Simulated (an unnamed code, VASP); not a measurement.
**BaSi2: VASP beside the unnamed code**

Wanted: the spread between two codes on one cell, functional and k mesh. The cell is taken from a series of VASP runs on this material, whose earlier steps may have relaxed, scaled or displaced it; both programs get it as it stands.

Program: the unnamed code. Level of theory: plane waves, with VASP 6.6.1 beside it; relaxation of cell and atoms at PBE and relaxation of cell and atoms at PBEsol, spin-orbit coupling. Results are calculated unless marked as measured.

## 1. The structure

Symmetry: P-3m1, No. 164, trigonal system. Conventional cell: a = 4.087 Å, b = 4.087 Å, c = 5.383 Å, α = 90.00°, β = 90.00°, γ = 120.00°. Nearest to Ba lie 12 Si at 3.31 to 3.86 Å. Nearest to Si lie 3 Si at 2.47 Å and 6 Ba at 3.31 to 3.86 Å. Farther neighbours are not listed.

## 2. The unnamed code: relaxation of cell and atoms, PBE

The unnamed code runs on its default PAW (the set named soft_2) files.

The relaxed volume is the usual yardstick between codes: its relative difference is about their pressure difference at one cell divided by the bulk modulus.

input.yaml

```yaml
crystal:
  lattice:
    - [4.087071913, 0.0, 0.0]
    - [-2.0435359565, 3.5395081037, 0.0]
    - [0.0, 0.0, 5.3827757095]
  atoms:
    - { symbol: Ba, position: [0.0, 0.0, 0.0] }
    - { symbol: Si, position: [0.6666666667, 0.3333333333, 0.568] }
    - { symbol: Si, position: [0.3333333333, 0.6666666667, 0.432] }
hamiltonian:
  xc: pbe
  pseudopotentials: { kind: paw }
kpoints:
  mp_grid: { grid: [10, 10, 8] }
scf:
  occupations: { method: methfessel_paxton, width: 0.15 }
relax:
  f_tol: 0.01
  max_steps: 60
  cell: { stress_tol: 0.05 }
output:
  forces: true
  stress: true
```

On the command line:

```bash
> dft run input.yaml --threads 4 --pin off --max-ram 9216MiB --backend cpu --events-out ev --progress --plain --runs-dir out
```

Numbers of over 12 decimals in the logs are rounded to 6 here.

The log of the run:

```text
Engine: dft, x86_64-unknown-linux-gnu
Pseudopotentials: kind: paw
Pseudopotential: Ba, paw, valence charge 10, recommended cutoff 420 eV (normal), Ba.paw
Pseudopotential: Si, paw, valence charge 4, recommended cutoff 420 eV (normal), Si.paw
Functional definition: PBE
  parameter kappa = 0.804
  parameter beta = 0.066725
  exchange = pbe_x(kappa = kappa, mu = beta*pi^2/3)
  correlation = pbe_c(beta = beta)
Crystal: 3 atoms, lattice volume = 77.868 Å³
Basis set: ecut = 420 eV, 1553 PW (Γ), exchange–correlation on 60×60×72 points (8 copies of the dense FFT grid, shifted against one another)
Bands: 13, of which v1, the nominal top of the filled ones, is band 9 counted from 1 (8 counted from 0)
Symmetry: 12 space group operations
Space group: P-3m1 (ITA 164), of the structure as read, at distance tolerance 4.3e-5 Å
k-points: 94 of 800
Non-local potential: Ba, projectors of the file, l = 0: 3, l = 1: 2, l = 2: 2, l = 3: 2
Non-local potential: Si, projectors of the file, l = 0: 2, l = 1: 2, l = 2: 2
PAW form: soft (Blöchl's): semilocal exchange-correlation on the pseudo side does not see the compensation charge
PAW one-centre angular grid: Ba, 194 points (default); XC on 64 Gauss nodes
PAW one-centre angular grid: Si, 110 points (default); XC on 64 Gauss nodes
Initial density: superposition of atomic densities (neutral atoms: chi_scale 0, normalization atom), corrected by the library's trained network
Initial wavefunctions: pseudopotential atomic-orbital guess
Functional: x = pbe(κ = 0.804, μ = 0.219515), c = pbe(β = 0.066725)
SCF iter   1: F=—  HF=-7222.265015 eV  |F-HF|=—  |Δ(HF+E_count)|=         —  Δρ=2.81e-3  dr2=1.41e-2  ethr=1.77e-3  ⟨swp⟩=6.6  Hψ=8488  notcnv=0
preconditioner: auto → Kerker (q_TF=auto, 2.137 Å⁻¹)  [metal: Δε(μ)=0.013 eV  Ē_g=9.821 eV  σ=0.150 eV  W_gap=0.07  n_scr=20 (ndim 8)  ℏωp=16.8 eV  f_vac=0.000  D(μ)=1.05/eV (n_scr^D=2)]
SCF iter   2: F=—  HF=-7222.262619 eV  |F-HF|=—  |Δ(HF+E_count)|=   2.40e-3  S|Δr|=    0.00e0  Δρ=1.75e-3  dr2=5.98e-3  ethr=7.81e-5  ⟨swp⟩=1.0  Hψ=1992  notcnv=0
SCF iter   3: F=—  HF=-7222.261154 eV  |F-HF|=—  |Δ(HF+E_count)|=   1.47e-3  S|Δr|=    0.00e0  Δρ=2.30e-4  dr2=4.33e-5  ethr=3.32e-5  ⟨swp⟩=2.0  Hψ=1575  notcnv=0
SCF iter   4: F=—  HF=-7222.261102 eV  |F-HF|=—  |Δ(HF+E_count)|=   5.13e-5  S|Δr|=    0.00e0  Δρ=9.04e-5  dr2=1.35e-5  ethr=2.40e-7  ⟨swp⟩=2.6  Hψ=1989  notcnv=0
SCF iter   5: F=—  HF=-7222.261101 eV  |F-HF|=—  |Δ(HF+E_count)|=   1.31e-6  S|Δr|=    0.00e0  Δρ=2.49e-5  dr2=1.52e-6  ethr=7.52e-8  ⟨swp⟩=2.0  Hψ=1616  notcnv=0
SCF iter   6: F=—  HF=-7222.261101 eV  |F-HF|=—  |Δ(HF+E_count)|=   1.75e-7  S|Δr|=    0.00e0  Δρ=7.95e-6  dr2=1.16e-7  ethr=8.46e-9  ⟨swp⟩=2.3  Hψ=1897  notcnv=0
SCF iter   7: F=-7222.261101 eV  HF=-7222.261101 eV  |F-HF|=2.68e-10  |Δ(HF+E_count)|=   3.41e-9  S|Δr|=    0.00e0  Δρ=1.62e-6  dr2=3.05e-9  ethr=5.56e-10  ⟨swp⟩=4.1  Hψ=4167  notcnv=0
SCF 1 converged in 7 iterations: F = -7222.261101 eV  dr2 = 3.05e-9
  greatest PAW one-centre occupation: 0.955 electrons in one spin orbital (limit 2), on the Ba atom at site 0 (counted from 0), in its partial waves of l = 0
relax step   1: F+E_penalty+E_count = -7222.26110094 eV  Δ(F+E_penalty+E_count) = +0.000e0 eV  max|allowed force component| = 6.479e-2 eV/Å  Δτ_max = 0.0000 Å  P = -0.648 GPa  Ω = 77.868 Å³  (7 SCF iters, dr2 threshold 1.00e-7 eV, accepted)
[...]
relax step   2: F+E_penalty+E_count = -7222.26343621 eV  Δ(F+E_penalty+E_count) = -2.335e-3 eV  max|allowed force component| = 6.565e-2 eV/Å  Δτ_max = 0.0025 Å  P = -0.155 GPa  Ω = 77.097 Å³  energy of the carried Pulay correction = +5.100e-5 eV  (4 SCF iters, dr2 threshold 3.00e-7 eV, accepted)
[...]
relax step   3: F+E_penalty+E_count = -7222.26455669 eV  Δ(F+E_penalty+E_count) = -1.120e-3 eV  max|allowed force component| = 6.805e-3 eV/Å  Δτ_max = 0.0131 Å  P = +0.008 GPa  Ω = 76.731 Å³  energy of the carried Pulay correction = +7.537e-5 eV  (4 SCF iters, dr2 threshold 2.69e-7 eV, accepted)
[...]
relax step   4: F+E_penalty+E_count = -7222.26448594 eV  Δ(F+E_penalty+E_count) = +7.075e-5 eV  max|allowed force component| = 6.823e-3 eV/Å  Δτ_max = 0.0000 Å  P = +0.007 GPa  Ω = 76.731 Å³  stress off target by 1.95e-2 GPa  SCF on the basis re-selected at this cell (its energy is not comparable with the rows above)  (5 SCF iters)
basis re-selected at this cell: Δ(F+E_penalty+E_count) = +7.075e-5 eV, ΔP = -0.002 GPa vs the last step (what re-selecting the basis moved, of the pressure what is left beyond the Pulay correction that the steps carried, after the strain that the cell walked since its last selection, with what the two solves' SCF thresholds leave and, on support functions, any second-order correction that the steps lacked; it is no m [...]
SCF converged after 5 iterations
Stability not checked: this state was not tested for a lower state beside it, because cold or Methfessel-Paxton smearing, or corrected tetrahedra, fill the levels in a way that the test cannot read (fill_not_monotonic; see scf.lower_state_search)
Free energy (F): -7222.264486 eV
Harris-Foulkes:  -7222.264486 eV  (|F-HF|=5.46e-12)
Internal energy: -7222.263968 eV  (E = F + TS)
E sigma→0 (E₀):  -7222.264357 eV
Entropy (-TS):   -0.000518 eV (-0.173 meV/atom)
Fermi energy:    8.727181 eV
Step filling:    the computed levels leave a gap of 0.0067 eV = 0.0 smearing widths at the electron count; against every level under it full and every level over it empty, smearing changes F+E_penalty+E_count by -0.258 meV and its σ→0 estimate by -0.129 meV
--- Per-component energies (eV) ---
  E_band       = -21.490553
  E_kinetic    = 249.011876
  E_local      = -292.346236  (includes V_loc(G=0)·N_el)
  E_nonlocal   = 108.457531
  E_hartree    = 91.844220
  E_xc         = -278.961776
  E_vxc        = -229.917647  (∫ρ·V_xc dr)
  E_paw        = -6251.043044  (= ΣΔE_a)
  E_vpaw       = -40.384524  (= ΣTr[D̂ρ^β])
  E_aug_tail   = 0.000011  (compensation charges beyond the density's cutoff)
  E_ewald      = -849.226550
  E_smearing   = -0.000518  (= −TS)
  E_closure    = -0.000000  (closes the sum)
  Σ components = -7222.264486   (vs F -7222.264486, Δ=0.00e0)
--- Forces (eV/Å), atoms counted from 1 ---
  atom   1  Ba    -0.00000000     0.00000000     0.00000000
  atom   2  Si     0.00000000     0.00000000    -0.00682294
  atom   3  Si     0.00000000    -0.00000000     0.00682294
  max |Σ_I F_I| component: 8.67e-19 eV/Å
--- Stress (GPa, compression-positive) ---
        0.019536       0.000000       0.000000
        0.000000       0.019536       0.000000
        0.000000       0.000000      -0.018411
  P = ⅓ Tr σ = 0.0069 GPa (0.069 kbar)
--- Relaxed structure (3 steps of the walk, 3 accepted, 1 SCFs on fresh bases) ---
  F+E_penalty+E_count = -7222.26448594 eV   max|allowed force component| = 6.823e-3 eV/Å   (the final SCF, on the basis selected at the relaxed cell)
  cell:  # Å, volume = 76.7311 Å³
    - [4.067870, 0.0, 0.0]
    - [-2.033935, 3.522879, 0]
    - [0.0, 0, 5.354351]
  atoms:
    - { symbol: Ba, position: [0, 0, 0] }
    - { symbol: Si, position: [0.666667, 0.333333, 0.565087] }
    - { symbol: Si, position: [0.333333, 0.666667, 0.434913] }
```

Elapsed: 3.5 s, on 4 threads of Intel Xeon Platinum 8488C (Sapphire Rapids), shared host; peak memory 0.49 GiB; 13 s of CPU time.

## 3. VASP: relaxation of cell and atoms, PBE

The same cell, functional, mesh and smearing now go to VASP, with its own data sets and cutoff.

Lines of VASP's logs that name or quote its potential files are left out.

INCAR

```
SYSTEM = BaSi2
PREC = Accurate
ENCUT = 450
EDIFF = 1E-06
NELM = 100
ISMEAR = 1
SIGMA = 0.15
LREAL = .FALSE.
ALGO = Normal
GGA = PE
NBANDS = 15
LORBIT = 11
LWAVE = .FALSE.
LCHARG = .FALSE.
KPAR = 2
IBRION = 2
NSW = 50
ISIF = 3
EDIFFG = -0.004
```

POSCAR

```
BaSi2
1.0
    4.0870719130      0.0000000000      0.0000000000
   -2.0435359565      3.5395081037      0.0000000000
    0.0000000000      0.0000000000      5.3827757095
Ba Si
1 2
Direct
    0.0000000000      0.0000000000      0.0000000000
    0.6666666667      0.3333333333      0.5680000000
    0.3333333333      0.6666666667      0.4320000000
```

KPOINTS

```
Automatic mesh
0
Gamma
10 10 8
0 0 0
```

PAW data sets: Ba_sv and Si (PBE family, release 64).

On the command line:

```bash
> mpirun -np 2 vasp_std
```

The log of the run:

```text
[banner, memory and clock lines left out]
running    2 mpi-ranks, on    1 nodes
 distrk:  each k-point on    1 cores,    2 groups
 distr:  one band on    1 cores,    1 groups

 POSCAR found type information on POSCAR BaSi
 POSCAR found :  2 types and       3 ions
 LDA part: xc-table for (Slater+PW92), standard interpolation
 POSCAR, INCAR and KPOINTS ok, starting setup
 FFT: planning ... GRIDC
 FFT: planning ... GRID_SOFT
 FFT: planning ... GRID
 WAVECAR not read
 entering main loop
       N       E                     dE             d eps       ncg     rms          rms(c)
DAV:   1     0.666324204629E+02    0.66632E+02   -0.68921E+03  2820   0.914E+02
DAV:   2    -0.999892019442E+01   -0.76631E+02   -0.73231E+02  3790   0.158E+02
DAV:   3    -0.138335721589E+02   -0.38347E+01   -0.38062E+01  3952   0.358E+01
DAV:   4    -0.139140823171E+02   -0.80510E-01   -0.80493E-01  3797   0.531E+00
DAV:   5    -0.139161744970E+02   -0.20922E-02   -0.20921E-02  4096   0.629E-01    0.561E+00
DAV:   6    -0.138064710926E+02    0.10970E+00   -0.10663E-01  3646   0.162E+00    0.334E+00
DAV:   7    -0.137729207687E+02    0.33550E-01   -0.13774E-01  3811   0.206E+00    0.294E-01
DAV:   8    -0.137724663369E+02    0.45443E-03   -0.11662E-02  3436   0.556E-01    0.127E-01
DAV:   9    -0.137726227729E+02   -0.15644E-03   -0.37131E-04  3674   0.136E-01    0.631E-02
DAV:  10    -0.137726661868E+02   -0.43414E-04   -0.47961E-05  3802   0.490E-02    0.207E-02
DAV:  11    -0.137726691215E+02   -0.29347E-05   -0.70284E-06  3853   0.135E-02    0.716E-03
DAV:  12    -0.137726692061E+02   -0.84558E-07   -0.84311E-07  2138   0.600E-03
   1 F= -.13772669E+02 E0= -.13772460E+02  d E =-.137727E+02
[... from here on, the cycles between the ionic steps are left out ...]
   2 F= -.13774386E+02 E0= -.13774219E+02  d E =-.171678E-02
   3 F= -.13774997E+02 E0= -.13774872E+02  d E =-.232786E-02
   4 F= -.13775982E+02 E0= -.13775910E+02  d E =-.985419E-03
   5 F= -.13776030E+02 E0= -.13775966E+02  d E =-.103336E-02
   6 F= -.13776192E+02 E0= -.13776121E+02  d E =-.161642E-03
   7 F= -.13776264E+02 E0= -.13776182E+02  d E =-.234048E-03
   8 F= -.13776265E+02 E0= -.13776182E+02  d E =-.234090E-03
   9 F= -.13776264E+02 E0= -.13776181E+02  d E =-.233789E-03
  10 F= -.13776265E+02 E0= -.13776184E+02  d E =-.796044E-06
  11 F= -.13776269E+02 E0= -.13776187E+02  d E =-.452137E-05
 curvature:  -0.55 expect dE=-0.398E-05 dE for cont linesearch -0.819E-07
 trial: gam= 0.74785 g(F)=  0.255E-05 g(S)=  0.468E-05 ort =-0.133E-05 (trialstep = 0.145E+01)
 search vector abs. value=  0.119E-04
 bond charge predicted
       N       E                     dE             d eps       ncg     rms          rms(c)
DAV:   1    -0.137762752377E+02   -0.63506E-05   -0.46791E-04  2883   0.125E-01    0.985E-03
DAV:   2    -0.137762743773E+02    0.86040E-06   -0.12660E-05  3856   0.215E-02    0.547E-03
DAV:   3    -0.137762733807E+02    0.99659E-06   -0.21634E-06  3302   0.957E-03
  12 F= -.13776273E+02 E0= -.13776193E+02  d E =-.465091E-05
 trial-energy change:   -0.000005  1 .order   -0.000005   -0.000009   -0.000001
 step:   1.6742(harm=  1.6742)  dis= 0.00081  next Energy=   -13.776274 (dE=-0.523E-05)
 reached required accuracy - stopping structural energy minimisation
```

From OUTCAR (step 3):

```text
ion  position               nearest neighbor table
   1  0.000  0.000  0.000-   2 3.31   3 3.31   3 3.31   2 3.31   2 3.31   3 3.31   2 3.86   3 3.86
                             3 3.86   2 3.86   2 3.86   3 3.86
   2  0.667  0.333  0.568-   3 2.47   3 2.47   3 2.47   1 3.31   1 3.31   1 3.31   1 3.86   1 3.86
                             1 3.86
   3  0.333  0.667  0.432-   2 2.47   2 2.47   2 2.47   1 3.31   1 3.31   1 3.31   1 3.86   1 3.86
                             1 3.86

  LATTYP: Found a hexagonal cell.
 ALAT       =     4.0870719130
 C/A-ratio  =     1.3170249568

 Subroutine GETGRP returns: Found 12 space group operations
 (whereof 12 operations were pure point group operations)

The static configuration has the point symmetry D_3d.

 Found     94 irreducible k-points:

   k-points           NKPTS =     94   k-points in BZ     NKDIM =     94   number of bands    NBANDS=     15

   dimension x,y,z NGX =    28 NGY =   28 NGZ =   40
   dimension x,y,z NGXF=    56 NGYF=   56 NGZF=   80

   ENCUT  =  450.0 eV  33.07 Ry    5.75 a.u.   7.07  7.07  9.31*2*pi/ulx,y,z

   NELECT =      18.0000    total number of electrons

 k-points in reciprocal lattice and weights: Automatic mesh
   0.00000000  0.00000000  0.00000000       0.001
   0.10000000  0.00000000  0.00000000       0.007
   0.20000000  0.00000000  0.00000000       0.007
   0.30000000  0.00000000  0.00000000       0.007
   0.40000000  0.00000000  0.00000000       0.007
   0.50000000  0.00000000  0.00000000       0.004
   0.10000000  0.10000000  0.00000000       0.007
   0.20000000  0.10000000  0.00000000       0.015
   0.30000000  0.10000000  0.00000000       0.015
[...]
0.40000000  0.20000000  0.50000000       0.007
   0.30000000  0.30000000  0.50000000       0.007

 average (electrostatic) potential at core
       1 -34.9030       2 -84.5857       3 -84.5857

 E-fermi :   5.0804

 k-point     1 :       0.0000    0.0000    0.0000
  band No.  band energies     occupation
    ...
      5      -5.8610      2.00000
      6       2.0526      2.00000
      7       3.2419      2.00000
      8       3.2419      2.00000
      9       3.9084      2.00000
     10       5.2466     -0.06603
     11       7.1083     -0.00000
     12       7.1083     -0.00000
     13       8.3582      0.00000
     14       8.3582      0.00000
    ...

 k-point     2 :       0.1000    0.0000    0.0000
  band No.  band energies     occupation
    ...
      5      -5.7181      2.00000
      6       1.6942      2.00000
      7       2.7495      2.00000
      8       3.1179      2.00000
      9       4.1094      2.00000
     10       5.8789     -0.00000
     11       6.8506     -0.00000
     12       7.2674     -0.00000
     13       8.1456      0.00000
     14       8.2889      0.00000
    ...

 k-point     3 :       0.2000    0.0000    0.0000
  band No.  band energies     occupation
    ...
      5      -5.3355      2.00000
      6       0.6125      2.00000
      7       2.3744      2.00000
      8       2.8356      2.00000
      9       4.5144      2.00000
     10       5.7306     -0.00000
     11       7.2607     -0.00000
     12       7.5505     -0.00000
     13       7.6723     -0.00000
     14       8.0121     -0.00000
    ...

  Total        0.0086255      0.0086255      0.0080238      0.0000000     -0.0000000      0.0000000
  in kB        0.1788193      0.1788193      0.1663458      0.0000000     -0.0000000      0.0000000
  external PRESSURE =       0.1746615 kB  Pullay stress =       0.0000000 kB

  energy-cutoff  :      450.00
  volume of cell :       77.28
      direct lattice vectors                 reciprocal lattice vectors
     4.076379164  0.000000000  0.000000000     0.245315747  0.141633113  0.000000000
    -2.038189582  3.530247912  0.000000000     0.000000000  0.283266225  0.000000000
     0.000000000 -0.000000000  5.370310206     0.000000000 -0.000000000  0.186208983

 POSITION                                       TOTAL-FORCE (eV/Angst)
 -----------------------------------------------------------------------------------
      2.03819      3.53025      0.00000         0.000000     -0.000000     -0.000000
      2.03819      1.17675      3.02373        -0.000000      0.000000     -0.001444
     -0.00000      2.35350      2.34658         0.000000     -0.000000      0.001444
 -----------------------------------------------------------------------------------
    total drift:                               -0.000000      0.000000     -0.000000

  FREE ENERGIE OF THE ION-ELECTRON SYSTEM (eV)
  ---------------------------------------------------
  free  energy   TOTEN  =       -13.7762733807 eV

  energy  without entropy=      -13.7760333536  energy(sigma->0) =      -13.77619337

 reached required accuracy - stopping structural energy minimisation

 total charge
# of ion       s       p       d       tot
------------------------------------------
    1        2.020   5.574   0.418   8.012
    2        0.771   0.857   0.000   1.628
    3        0.771   0.857   0.000   1.628
--------------------------------------------------
tot          3.563   7.288   0.418  11.269

[... 3 further parts left out ...]
```

Harder data sets than Ba_sv exist (the GW ones), and pressures, volumes and forces can shift noticeably with them.

## 4. Side by side

Known differences besides the potentials themselves: both relaxations stop at a tolerance, which leaves soft axes loose, and VASP keeps its plane-wave basis; the cutoff is 420 eV in the unnamed code and 450 eV in VASP; VASP leaves aspherical gradient terms in its spheres out (LASPH is not set), the unnamed code keeps them; the unnamed code adds a Pulay correction to the stress that steers its cell, VASP none. Total energies have different zeros and are not compared.

The two programs side by side:

| quantity | unnamed code | VASP | difference |
| --- | --- | --- | --- |
| volume (Å³) | 76.73 | 77.28 | -0.71 % |
| edge a after relaxation, in the typed setting (Å) | 4.068 | 4.076 | -0.21 % |
| edge c after relaxation, in the typed setting (Å) | 5.354 | 5.370 | -0.30 % |

The walks stopped with 0.01 GPa left in the unnamed code and 0.02 GPa in VASP; each walk ends within a tolerance, so the volume difference is uncertain by about these residues over the bulk modulus, most in soft cells.

## 5. The unnamed code: relaxation of cell and atoms, PBEsol, spin-orbit coupling

The relaxed volume is the usual yardstick between codes: its relative difference is about their pressure difference at one cell divided by the bulk modulus. The cell compared in this pair holds 74.29 Å³, against 77.87 Å³ for the pair before.

The cell is taken from a series of VASP runs on this material, whose earlier steps may have relaxed, scaled or displaced it; both programs get it as it stands.

input.yaml

```yaml
crystal:
  lattice:
    - [4.0412923545, 0.0, 0.0]
    - [-2.0206461773, 3.4998618431, 0.0]
    - [0.0, 0.0, 5.2527537702]
  atoms:
    - { symbol: Ba, position: [0.0, 0.0, 0.0] }
    - { symbol: Si, position: [0.6666666667, 0.3333333333, 0.5625864927] }
    - { symbol: Si, position: [0.3333333333, 0.6666666667, 0.4374135073] }
hamiltonian:
  xc: pbesol
  pseudopotentials: { kind: paw_fr }
magnetization:
  noncollinear: true
  spin_orbit: true
kpoints:
  mp_grid: { grid: [8, 8, 6] }
scf:
  occupations: { method: methfessel_paxton, width: 0.15 }
relax:
  f_tol: 0.01
  max_steps: 60
  cell: { stress_tol: 0.05 }
output:
  forces: true
  stress: true
  write_density: true
  write_potential: true
  elf: true
  volumetric_format: npy
```

On the command line:

```bash
> dft run input.yaml --threads 4 --pin off --max-ram 9216MiB --backend cpu --events-out ev --progress --plain --runs-dir out
```

The log of the run:

```text
[...]
non-collinear run that drives no moment, with spin-orbit: no starting moment large enough to seed its density (crystal.atoms[].spin), no starting occupations that ask for one, no magnetisation constraint and no magnetic field, so the semilocal B_xc is pinned to zero
Crystal: 3 atoms, lattice volume = 74.295 Å³
[...]
cell:  # Å, volume = 73.6192 Å³
    - [4.030709, 2.8791847591395204e-11, -4.861356722419608e-19]
    - [-2.015355, 3.490696, -4.861356722178914e-19]
    - [-6.318649484313641e-19, -1.0944221941869443e-18, 5.232362]
  atoms:
    - { symbol: Ba, position: [0, 0, -2.3392729145639215e-19] }
    - { symbol: Si, position: [0.666667, 0.333333, 0.564314] }
    - { symbol: Si, position: [0.333333, 0.666667, 0.435686] }
[key lines of the parts left out:]
SCF converged after 4 iterations
Magnetization: |M| = 0.0000 μB,  M = (+0.0000, +0.0000, +0.0000) μB
Free energy (F): -7111.569181 eV
Fermi energy:    8.984435 eV
P = ⅓ Tr σ = 0.0184 GPa (0.184 kbar)
```

Wall time 12 s (4 threads); peak memory 0.72 GiB.

(Part 1 of 2 ends here.)

[Lines on the potential files, build, host, timing and source positions are cut from VASP's logs without a mark.]

[Logs are printed without paths, hosts, clocks, repeated set-up lines and the standing remarks that a program may print on its own settings, such as how far it seeks lower states.]

[Hosts, paths, dates, database ids (printed as entryN), source tags and the programs' standing remarks are cut or masked in the printed files.]
